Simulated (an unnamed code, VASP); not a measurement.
# MnTeS: VASP beside the unnamed code, part 2 of 3

Wanted: the spread between two codes on one cell, functional and k mesh. The cell is invented: As first built, before any earlier steps moved the atoms: it takes the TiTeS structure with some of its atoms replaced by other elements, volume scaled by an estimate. It may not be a known or stable phase. The cell comes out of the VASP series on this material, whose earlier steps may have relaxed, scaled or displaced it; both programs get it as it stands.

VASP 6.6.1 and the unnamed code.

So far. Step 2 (VASP: band structure, LDA, DFT+U): The run ends at a pressure of 0.00 GPa, with forces up to 0.0074 eV/Å.

## Step 3: unnamed code: band structure, LDA, DFT+U

Level of this step: the unnamed code beside VASP: Kohn-Sham DFT, plane waves, LDA, DFT+U (unnamed code).

The unnamed code runs on its default PAW (the set named soft_2) files.

The same cell, functional (in two slightly different forms), mesh and smearing now go to the unnamed code, which takes its cutoff from its data sets.

The input, input.yaml:

```yaml
crystal:
  lattice:
    - [3.6976677078, 1.01e-08, 0.0]
    - [-1.8488333341, 3.2022737419, 0.0]
    - [0.0, 0.0, 5.3471996213]
  atoms:
    - { symbol: Te, position: [0.0, 0.0, 0.7013717604], spin: -0.381 }
    - { symbol: Mn, position: [0.33333333, 0.66666667, 0.040026731], spin: 4.268 }
    - { symbol: S, position: [0.66666667, 0.33333333, 0.2586005086], spin: -0.19 }
hamiltonian:
  xc: lda
  pseudopotentials: { kind: paw }
  hubbard: { sites: [{ species: Mn, l: d, u_eff: 6.2 }] }
magnetization:
  spin_polarized: true
kpoints:
  mp_grid: { grid: [6, 6, 4] }
  band_path:
    path:
      - [0.0, 0.0, 0.0]
      - [0.13333, 0.0, 0.0]
      - [0.3, 0.0, 0.0]
      - [0.46667, 0.0, 0.0]
      - [0.46667, 0.06667, 0.0]
      - [0.41111, 0.17778, 0.0]
      - [0.35556, 0.28889, 0.0]
      - [0.28889, 0.28889, 0.0]
      - [0.17778, 0.17778, 0.0]
      - [0.06667, 0.06667, 0.0]
      - [0.0, 0.0, 0.03333]
      - [0.0, 0.0, 0.2]
      - [0.0, 0.0, 0.36667]
      - [0.0, 0.0, 0.5]
      - [0.16667, 0.0, 0.5]
      - [0.3, 0.0, 0.5]
      - [0.46667, 0.0, 0.5]
      - [0.46667, 0.06667, 0.5]
      - [0.41111, 0.17778, 0.5]
      - [0.35556, 0.28889, 0.5]
      - [0.28889, 0.28889, 0.5]
      - [0.17778, 0.17778, 0.5]
      - [0.06667, 0.06667, 0.5]
      - [0.5, 0.0, 0.46667]
      - [0.5, 0.0, 0.3]
      - [0.5, 0.0, 0.13333]
      - [0.33333, 0.33333, 0.0]
      - [0.33333, 0.33333, 0.16667]
      - [0.33333, 0.33333, 0.33333]
      - [0.33333, 0.33333, 0.5]
    npoints: 1
scf:
  occupations: { method: gaussian, width: 0.05 }
  n_extra_bands: 7
output:
  forces: true
  stress: true
  eigenvalues: true
```

On the command line:

```sh
dft run input.yaml --threads 2 --pin off --max-ram 4608MiB --backend cpu --events-out ev --progress --plain --runs-dir out
```

Numbers of over 12 decimals in the logs are rounded to 6 here.

The program printed:

```text
Warning: the atoms were moved onto the symmetric positions of the space group found under crystal.symmetry.tolerance 1.0e-5 (fractional; no operation is sought that the atoms, as they stand in a round, miss by more than twice it, and no atom is moved by as much as it), and the run uses the moved positions. Before a round's move an operation carried an atom to 3.70e-8 Å from where it should land, the largest such dist [...]
Te: projections on atomic orbitals take those of the free atom [Kr] 4d10 5s2 5p4, of charge +0.00 (hamiltonian.pseudopotentials.projection_atoms); the dataset's partial waves leave at most 7.8e-6 of an orbital's norm unspanned inside its sphere
Mn: projections on atomic orbitals take those of the free atom [Ne] 3s2 3p6 3d5 4s2, of charge +0.00 (hamiltonian.pseudopotentials.projection_atoms); the dataset's partial waves leave at most 9.0e-7 of an orbital's norm unspanned inside its sphere
S: projections on atomic orbitals take those of the free atom [Ne] 3s2 3p4, of charge +0.00 (hamiltonian.pseudopotentials.projection_atoms); the dataset's partial waves leave at most 1.6e-7 of an orbital's norm unspanned inside its sphere
scf.n_extra_bands = 7 over 19 filled bands (N_el = 37.0): the run solves 26 bands
Engine: dft, aarch64-unknown-linux-gnu
Pseudopotentials: kind: paw
Pseudopotential: Te, paw, valence charge 16, recommended cutoff 420 eV (normal), Te.paw
Pseudopotential: Mn, paw, valence charge 15, recommended cutoff 420 eV (normal), Mn.paw
Pseudopotential: S, paw, valence charge 6, recommended cutoff 420 eV (normal), S.paw
Functional definition: SPW92
  exchange = slater_x
  correlation = pw_c
Crystal: 3 atoms, lattice volume = 63.316 Å³
Basis set: ecut = 420 eV, 1241 PW (Γ)
Bands: 26, of which v1, the nominal top of the filled ones, is band 19 counted from 1 (18 counted from 0)
Symmetry: 6 space group operations
Space group: P3m1 (ITA 156), of the structure as read, at distance tolerance 4.0e-5 Å
Magnetic group: BNS 156.49 (UNI 1279), of the structure as read, at distance tolerance 4.0e-5 Å
k-points: 24 of 144 (time reversal used)
Non-local potential: Te, projectors of the file, l = 0: 2, l = 1: 2, l = 2: 2, l = 3: 2
Non-local potential: Mn, projectors of the file, l = 0: 3, l = 1: 2, l = 2: 3, l = 3: 1
Non-local potential: S, projectors of the file, l = 0: 2, l = 1: 2, l = 2: 2
PAW form: soft (Blöchl's): semilocal exchange-correlation on the pseudo side does not see the compensation charge
PAW frozen core: Te, regenerated for the run's functional, and the local potential with it (the file was generated under x = pbe(κ = 0.804, μ = 0.219515), c = pbe(β = 0.066725))
PAW frozen core: Mn, regenerated for the run's functional, and the local potential with it (the file was generated under x = pbe(κ = 0.804, μ = 0.219515), c = pbe(β = 0.066725))
PAW frozen core: S, regenerated for the run's functional, and the local potential with it (the file was generated under x = pbe(κ = 0.804, μ = 0.219515), c = pbe(β = 0.066725))
PAW one-centre angular grid: Te, 590 points (default); XC on 64 Gauss nodes
PAW one-centre angular grid: Mn, 590 points (default); XC on 64 Gauss nodes
PAW one-centre angular grid: S, 110 points (default); XC on 64 Gauss nodes
Initial density: superposition of atomic densities (chi_scale 0.1, normalization cell, long waves kept (reshape's long-wave potential 0.06 eV rms))
Starting moments: Σ|m| = 4.839 μB on 3 of 3 sites
Initial wavefunctions: pseudopotential atomic-orbital guess
Functional: x = slater, c = lda
SCF iter   1: F=—  HF=-11537.577066 eV  |F-HF|=—  |Δ(HF+E_count)|=         —  Δρ=6.49e-2 (↑5.50e-2 ↓6.49e-2)  dr2=1.39e1  dr2_m=1.48e-1  M=3.466 μB ∫|m|=4.316 μB  β_m=0.30  ethr=3.10e-3  ⟨swp⟩=6.7  Hψ=5537  notcnv=0
preconditioner: auto → Resta (q_TF=auto, 2.495 Å⁻¹)  ε∞=5.0  [insulator: Δε(μ)=0.056 eV  Ē_g=10.128 eV  σ=0.050 eV  W_gap=0.57  n_scr=22 (ndim 8)  ℏωp=20.3 eV  f_vac=0.000  D(μ)=1.11/eV (n_scr^D=2)  ε∞_Penn≈5.0]
spin=Collinear: Resta preconditioning applied to the charge; magnetization (m = ρ↑ − ρ↓) channel mixes plain (no charge-response kernel on spin).
SCF iter   2: F=—  HF=-11535.963956 eV  |F-HF|=—  |Δ(HF+E_count)|=    1.61e0  Δρ=1.97e-2 (↑1.85e-2 ↓1.97e-2)  dr2=6.45e-1  dr2_m=1.41e-1  M=3.670 μB ∫|m|=4.938 μB  β_m=1.00  ethr=3.10e-3  ⟨swp⟩=3.1  Hψ=2983  notcnv=0  defer=112
preconditioner: auto → Kerker (q_TF=auto, 2.495 Å⁻¹)  [metal: Δε(μ)=0.051 eV  Ē_g=10.204 eV  σ=0.050 eV  W_gap=0.43  n_scr=22 (ndim 8)  ℏωp=20.3 eV  f_vac=0.000  D(μ)=2.03/eV (n_scr^D=22)]
spin=Collinear: Kerker preconditioning applied to the charge; magnetization (m = ρ↑ − ρ↓) channel mixes plain (no charge-response kernel on spin).
SCF iter   3: F=—  HF=-11535.979050 eV  |F-HF|=—  |Δ(HF+E_count)|=   1.51e-2  Δρ=8.69e-3 (↑8.69e-3 ↓7.80e-3)  dr2=3.10e-1  dr2_m=5.06e-3  M=3.574 μB ∫|m|=5.115 μB  β_m=1.00  ethr=1.74e-3  ⟨swp⟩=2.1  Hψ=1619  notcnv=0  defer=109
SCF iter   4: F=—  HF=-11535.980971 eV  |F-HF|=—  |Δ(HF+E_count)|=   1.92e-3  Δρ=3.24e-3 (↑3.24e-3 ↓3.08e-3)  dr2=1.60e-2  dr2_m=3.33e-3  M=3.552 μB ∫|m|=5.206 μB  β_m=0.30  ethr=8.37e-4  ⟨swp⟩=2.9  Hψ=2114  notcnv=0  defer=109
Mixer restart at iter 4: flushing history
spin-set hold released at iteration 4 (site moments contracting): the magnetisation degrees of freedom join the quasi-Newton model from the next iteration; the mixer history was flushed
SCF iter   5: F=—  HF=-11536.012902 eV  |F-HF|=—  |Δ(HF+E_count)|=   3.19e-2  Δρ=2.88e-3 (↑1.93e-3 ↓2.88e-3)  dr2=1.19e-2  dr2_m=1.75e-3  M=3.553 μB ∫|m|=5.218 μB  β_m=0.65  ethr=4.31e-5  ⟨swp⟩=2.5  Hψ=1839  notcnv=0  defer=104
SCF iter   6: F=—  HF=-11536.046007 eV  |F-HF|=—  |Δ(HF+E_count)|=   3.31e-2  Δρ=2.35e-3 (↑2.35e-3 ↓6.47e-4)  dr2=4.29e-3  dr2_m=6.28e-4  M=3.558 μB ∫|m|=5.247 μB  β_m=0.56  ethr=3.22e-5  ⟨swp⟩=2.5  Hψ=2020  notcnv=0  defer=104
SCF iter   7: F=—  HF=-11536.045153 eV  |F-HF|=—  |Δ(HF+E_count)|=   8.54e-4  Δρ=5.62e-4 (↑5.62e-4 ↓4.30e-4)  dr2=9.11e-4  dr2_m=6.18e-5  M=3.558 μB ∫|m|=5.251 μB  β_m=0.78  ethr=1.16e-5  ⟨swp⟩=2.1  Hψ=2233  notcnv=0  defer=103
SCF iter   8: F=—  HF=-11536.045079 eV  |F-HF|=—  |Δ(HF+E_count)|=   7.37e-5  Δρ=1.26e-4 (↑1.26e-4 ↓1.22e-4)  dr2=1.25e-4  dr2_m=2.70e-7  M=3.558 μB ∫|m|=5.253 μB  β_m=0.89  ethr=2.46e-6  ⟨swp⟩=2.2  Hψ=1434  notcnv=0  defer=103
SCF iter   9: F=—  HF=-11536.045058 eV  |F-HF|=—  |Δ(HF+E_count)|=   2.15e-5  Δρ=9.97e-5 (↑9.97e-5 ↓4.78e-5)  dr2=1.31e-5  dr2_m=6.56e-7  M=3.559 μB ∫|m|=5.254 μB  β_m=0.94  ethr=3.38e-7  ⟨swp⟩=2.0  Hψ=1443  notcnv=0  defer=103
SCF iter  10: F=—  HF=-11536.045057 eV  |F-HF|=—  |Δ(HF+E_count)|=   1.04e-6  Δρ=3.18e-5 (↑3.18e-5 ↓2.25e-5)  dr2=1.81e-6  dr2_m=2.24e-8  M=3.559 μB ∫|m|=5.254 μB  β_m=0.97  ethr=3.54e-8  ⟨swp⟩=2.6  Hψ=1895  notcnv=0  defer=103
SCF iter  11: F=—  HF=-11536.045056 eV  |F-HF|=—  |Δ(HF+E_count)|=   4.71e-7  Δρ=7.88e-6 (↑7.88e-6 ↓5.42e-6)  dr2=1.14e-7  dr2_m=2.69e-9  M=3.559 μB ∫|m|=5.253 μB  β_m=0.99  ethr=4.88e-9  ⟨swp⟩=2.5  Hψ=1993  notcnv=0  defer=103
SCF iter  12: F=-11536.045056 eV  HF=-11536.045056 eV  |F-HF|=1.62e-8  |Δ(HF+E_count)|=   8.66e-9  Δρ=3.61e-6 (↑3.61e-6 ↓3.16e-6)  dr2=3.04e-8  dr2_m=2.42e-10  M=3.559 μB ∫|m|=5.253 μB  ethr=2.70e-10  ⟨swp⟩=10.7  Hψ=5764  notcnv=0
SCF 1 converged in 12 iterations: F = -11536.045056 eV  dr2 = 3.04e-8
  greatest PAW one-centre occupation: 1.004 electrons in one spin orbital (limit 2), on the Mn atom at site 1 (counted from 0), in its partial waves of l = 1
NSCF: frozen V_eff on 30 k-points
SCF converged after 12 iterations
Magnetization: 3.5590 μB (20.2795 up, 16.7205 down)
Absolute magnetization: 5.2550 μB (∫|ρ↑−ρ↓|, with the PAW one-centre terms)
Spin contamination: 0.8772 ħ² per cell (⟨S²⟩ above its minimum at these occupations)
Per-site moments (μB) at R_I (Å): [(-0.385096, 1.154763), (4.096848, 1.003959), (-0.211090, 1.003959)]
Free energy (F): -11536.045056 eV
Harris-Foulkes:  -11536.045056 eV  (|F-HF|=1.62e-8)
Internal energy: -11536.043840 eV  (E = F + TS)
E sigma→0 (E₀):  -11536.044448 eV
Entropy (-TS):   -0.001216 eV (-0.405 meV/atom)
Fermi energy:    9.945106 eV
--- Per-component energies (eV) ---
  E_band       = -547.313977
  E_kinetic    = 588.375085
  E_local      = -3719.691604  (includes V_loc(G=0)·N_el)
  E_nonlocal   = -21.299624
  E_hartree    = 1822.888934
  E_xc         = -331.116137
  E_vxc        = -335.411961  (∫ρ·V_xc dr)
  E_hubbard    = 1.579989  (on-site DFT+U / exact-exchange correction)
  E_vhub       = -13.404914  (the Hubbard potential's part of the band-sum identity)
  E_paw        = -6325.017893  (= ΣΔE_a)
  E_vpaw       = -691.655356  (= ΣTr[D̂ρ^β])
  E_aug_tail   = -0.000215  (compensation charges beyond the density's cutoff)
  E_ewald      = -3552.978187
  E_core_change = 1.215812  (= ΣΔE_core)
  E_smearing   = -0.001216  (= −TS)
  E_closure    = -0.000000  (closes the sum)
  Σ components = -11536.045056   (vs F -11536.045056, Δ=0.00e0)
--- Forces (eV/Å), atoms counted from 1 ---
  atom   1  Te     0.00000000    -0.00000000    -0.08994636
  atom   2  Mn    -0.00000000    -0.00000000     0.02950442
  atom   3  S     -0.00000000     0.00000000     0.06039696
  max |Σ_I F_I| component: 4.50e-5 eV/Å
--- Stress (GPa, compression-positive) ---
        1.394300      -0.000000      -0.000000
       -0.000000       1.394300       0.000000
       -0.000000      -0.000000       0.694810
  P = ⅓ Tr σ = 1.1611 GPa (11.611 kbar)
--- Band table (eV; the first three rows and the last of 48) ---
  k-point 0 ↑: bands = [... 15 lower, 4.0137, 5.5488, 9.7735, 9.7735, 11.2916, 11.2916, 11.5101, 13.8660, ... 3 higher]
  k-point 1 ↑: bands = [... 15 lower, 4.0078, 6.1830, 9.6454, 9.6454, 10.2197, 11.5304, 11.5304, 14.4369, ... 3 higher]
  k-point 2 ↑: bands = [... 15 lower, 4.0020, 7.5914, 8.4273, 9.5390, 9.5390, 11.7601, 11.7601, 15.0737, ... 3 higher]
  k-point 23 ↓: bands = [... 15 lower, 9.3996, 9.4194, 13.4001, 13.5372, 13.6308, 14.0431, 14.8284, 16.5732, ... 3 higher]
Occupation matrices written to <dir>
```

Wall time 16 s (2 threads of Arm Neoverse N1, shared host); peak memory 0.42 GiB; 30 s of CPU time.

Reading the cycles: dr2 is the Hartree energy of the density residual (eV), the measure of convergence; HF is the Harris–Foulkes estimate of the energy, which meets the free energy F at convergence.

## Step 4: Differences

Known differences besides the PAW data sets themselves: U acts on the PAW sphere in VASP and on atomic orbitals in the unnamed code, so only states and trends compare; the two LDA forms differ slightly; the data sets hold 37 valence electrons in the unnamed code (default PAW (the set named soft_2) files) and 25 in VASP; the cutoff is 420 eV in the unnamed code and 400 eV in VASP; the unnamed code makes its cores anew for this functional, VASP keeps those of its LDA data sets; site moments are counted in spheres of each program's own size. Total energies have different zeros and are not compared.

The two programs side by side:

```tsv
quantity	unnamed code	VASP	difference
pressure (GPa)	1.16	0.00	+1.16
total moment (μB)	3.56	3.56	0.00
moment on Mn2 (μB)	4.10	4.27	-0.17
moment on Te1 (μB)	-0.39	-0.38	0.00
moment on S3 (μB)	-0.21	-0.19	-0.02
```

At this near-relaxed geometry the largest component of a force difference is 82 meV/Å.

## Step 5: unnamed code: band structure, LDA, DFT+U, spin-orbit coupling

Levels along a path test the potential and the projectors away from the mesh points.

The cell comes out of the VASP series on this material, whose earlier steps may have relaxed, scaled or displaced it; both programs get it as it stands.

input.yaml: that of step 3 with these lines changed.

```diff
@@ -6,13 +6,14 @@
   atoms:
-    - { symbol: Te, position: [0.0, 0.0, 0.7013717604], spin: -0.381 }
-    - { symbol: Mn, position: [0.33333333, 0.66666667, 0.040026731], spin: 4.268 }
-    - { symbol: S, position: [0.66666667, 0.33333333, 0.2586005086], spin: -0.19 }
+    - { symbol: Te, position: [0.0, 0.0, 0.7013717604], spin: 0.381, spin_axis: [0.0, 0.0, -0.381] }
+    - { symbol: Mn, position: [0.33333333, 0.66666667, 0.040026731], spin: 4.268, spin_axis: [0.0, 0.0, 4.268] }
+    - { symbol: S, position: [0.66666667, 0.33333333, 0.2586005086], spin: 0.19, spin_axis: [0.0, 0.0, -0.19] }
 hamiltonian:
   xc: lda
-  pseudopotentials: { kind: paw }
+  pseudopotentials: { kind: paw_fr }
   hubbard: { sites: [{ species: Mn, l: d, u_eff: 6.2 }] }
 magnetization:
-  spin_polarized: true
+  noncollinear: true
+  spin_orbit: true
 kpoints:
-  mp_grid: { grid: [6, 6, 4] }
+  mp_grid: { grid: [5, 5, 3] }
   band_path:
@@ -52,3 +53,3 @@
   occupations: { method: gaussian, width: 0.05 }
-  n_extra_bands: 7
+  n_extra_bands: 14
 output:
@@ -57 +58,5 @@
   eigenvalues: true
+  write_density: true
+  write_potential: true
+  elf: true
+  volumetric_format: npy
```

The program printed:

```text
[...]
k-point 1: bands = [... 33 lower, 9.5478, 9.6596, 10.2263, 10.7701, 11.2646, 11.8968, 13.1702, 13.2120, ... 10 higher]
  k-point 2: bands = [... 33 lower, 8.8709, 9.3734, 10.1160, 10.2505, 11.3695, 11.4817, 12.9764, 13.5651, ... 10 higher]
  k-point 15: bands = [... 33 lower, 7.4905, 7.8646, 8.7628, 9.3261, 10.0675, 11.1439, 13.1261, 13.6354, ... 10 higher]
Occupation matrices written to <dir>
[key lines of the parts left out:]
SCF converged after 13 iterations
Magnetization: |M| = 3.8274 μB,  M = (-0.0000, +0.0000, +3.8274) μB
Free energy (F): -11538.831740 eV
Fermi energy:    9.871720 eV
P = ⅓ Tr σ = 1.9520 GPa (19.520 kbar)
```

Run time: 40 s. Hardware: 2 threads; peak memory 0.66 GiB.

## Step 6: VASP: band structure, LDA, DFT+U, spin-orbit coupling

The same cell, functional (in two slightly different forms), mesh and smearing now go to VASP, with its own data sets and cutoff.

The input, INCAR:

```
SYSTEM = MnTeS
PREC = Accurate
ENCUT = 400
EDIFF = 1E-06
NELM = 100
ISMEAR = 0
SIGMA = 0.05
LREAL = .FALSE.
ALGO = Normal
GGA = CA
LNONCOLLINEAR = .TRUE.
MAGMOM = 0 0 -0.381 0 0 4.268 0 0 -0.19
NBANDS = 36
GGA_COMPAT = .FALSE.
LASPH = .TRUE.
LSORBIT = .TRUE.
LORBMOM = .TRUE.
ISYM = -1
LDAU = .TRUE.
LDAUTYPE = 2
LDAUL = -1 2 -1
LDAUU = 0 6.2 0
LDAUJ = 0 0 0
LDAUPRINT = 1
LMAXMIX = 4
LORBIT = 11
LWAVE = .FALSE.
LCHARG = .FALSE.
```

The input, POSCAR:

```
MnTeS
1.0
    3.6976677078      0.0000000101      0.0000000000
   -1.8488333341      3.2022737419      0.0000000000
    0.0000000000      0.0000000000      5.3471996213
Te Mn S
1 1 1
Direct
    0.0000000000      0.0000000000      0.7013717604
    0.3333333300      0.6666666700      0.0400267310
    0.6666666700      0.3333333300      0.2586005086
```

The input, KPOINTS:

```
Automatic mesh
0
Gamma
5 5 3
0 0 0
```

The input, KPOINTS_OPT:

```
Line mode
16
Line-mode
Reciprocal
  0.00000000   0.00000000   0.00000000 GAMMA
  0.50000000   0.00000000   0.00000000 M

  0.50000000   0.00000000   0.00000000 M
  0.33333333   0.33333333   0.00000000 K

  0.33333333   0.33333333   0.00000000 K
  0.00000000   0.00000000   0.00000000 GAMMA

  0.00000000   0.00000000   0.00000000 GAMMA
  0.00000000   0.00000000   0.50000000 A

  0.00000000   0.00000000   0.50000000 A
  0.50000000   0.00000000   0.50000000 L

  0.50000000   0.00000000   0.50000000 L
  0.33333333   0.33333333   0.50000000 H

  0.33333333   0.33333333   0.50000000 H
  0.00000000   0.00000000   0.50000000 A

  0.50000000   0.00000000   0.50000000 L
  0.50000000   0.00000000   0.00000000 M

  0.33333333   0.33333333   0.00000000 K
  0.33333333   0.33333333   0.50000000 H
```

PAW data sets: Te, Mn_pv and S (LDA family, release 64).

On the command line:

```sh
mpirun -np 1 vasp_ncl
```

The program printed:

```text
[... set-up lines as in an earlier step ...]
 entering main loop
       N       E                     dE             d eps       ncg     rms          rms(c)
DAV:   1     0.199324399855E+03    0.19932E+03   -0.11057E+04  6008   0.112E+03
DAV:   2     0.130761468507E+01   -0.19802E+03   -0.18895E+03  5676   0.318E+02
DAV:   3    -0.153749766584E+02   -0.16683E+02   -0.16042E+02  6432   0.952E+01
DAV:   4    -0.158880328154E+02   -0.51306E+00   -0.50869E+00  6192   0.170E+01
[...]
DAV:  36    -0.160243564705E+02   -0.11021E-05   -0.14192E-10  2928   0.868E-05    0.890E-05
DAV:  37    -0.160243588694E+02   -0.23989E-05   -0.20270E-10  2916   0.666E-05    0.241E-05
DAV:  38    -0.160243596271E+02   -0.75762E-06   -0.31125E-11  2916   0.462E-05
   1 F= -.16024360E+02 E0= -.16022534E+02  d E =-.365037E-02  mag=    -0.0002     0.0002     3.7973
 Start KPOINTS_OPT (optional k-point list driver)
k-point batch [1-75\144]
       N       E                     dE             ncg
DAV:   1    -0.376898770911E+03   -0.27685E+05     6008
DAV:   2    -0.151989932358E+05   -0.14822E+05     5836
DAV:   3    -0.163826778371E+05   -0.11837E+04     6392
DAV:   4    -0.164213899901E+05   -0.38712E+02     6108
[...]
DAV:   8    -0.164223079092E+05   -0.45816E-04     5604
DAV:   9    -0.164223079114E+05   -0.21806E-05     3988
DAV:  10    -0.164223079116E+05   -0.23318E-06     3624
k-point batch [76-144\144]
       N       E                     dE             ncg
DAV:   1     0.133437015826E+04   -0.49716E+05     5560
DAV:   2    -0.118649057800E+05   -0.13199E+05     5288
DAV:   3    -0.128635963951E+05   -0.99869E+03     5764
DAV:   4    -0.128905627912E+05   -0.26966E+02     5616
[...]
DAV:   8    -0.128911629254E+05   -0.41968E-04     5396
DAV:   9    -0.128911629272E+05   -0.18413E-05     3756
DAV:  10    -0.128911629274E+05   -0.20430E-06     3084
```

Parts of OUTCAR (step 6):

```text
  Total        0.1146374      0.1146340      0.6422516     -0.0000013      0.0000027      0.0000007
  in kB        2.9008425      2.9007563     16.2518595     -0.0000330      0.0000685      0.0000167
  external PRESSURE =       7.3511527 kB  Pullay stress =       0.0000000 kB

 POSITION                                       TOTAL-FORCE (eV/Angst)
 -----------------------------------------------------------------------------------
      0.00000      0.00000      3.75037        -0.000003      0.000003     -0.179123
      0.00000      2.13485      0.21403        -0.000000     -0.000001      0.198995
      1.84883      1.06742      1.38279         0.000003     -0.000003     -0.019873
 -----------------------------------------------------------------------------------
    total drift:                                0.000000     -0.000000     -0.000285

  FREE ENERGIE OF THE ION-ELECTRON SYSTEM (eV)
  ---------------------------------------------------
  free  energy   TOTEN  =       -16.0243596271 eV

  energy  without entropy=      -16.0207092609  energy(sigma->0) =      -16.02253444

 magnetization (x)
# of ion       s       p       d       tot
------------------------------------------
    1       -0.000   0.000  -0.000   0.000
    2       -0.000  -0.000  -0.000  -0.000
[... the rest is left out ...]

[... 1 part as in an earlier step ...]

[... 2 further parts left out ...]
[key lines of the parts left out:]
E-fermi :   6.4101
```

The run ends at a pressure of 0.74 GPa, with forces up to 0.20 eV/Å.

[end of part 2 of 3]

[Lines on the potential files, build, host, timing and source positions are cut from VASP's logs without a mark.]

[Logs are printed without paths, hosts, clocks, repeated set-up lines and the standing remarks that a program may print on its own settings, such as how far it seeks lower states.]

[Hosts, paths, dates, database ids (printed as entryN), source tags and the programs' standing remarks are cut or masked in the printed files.]
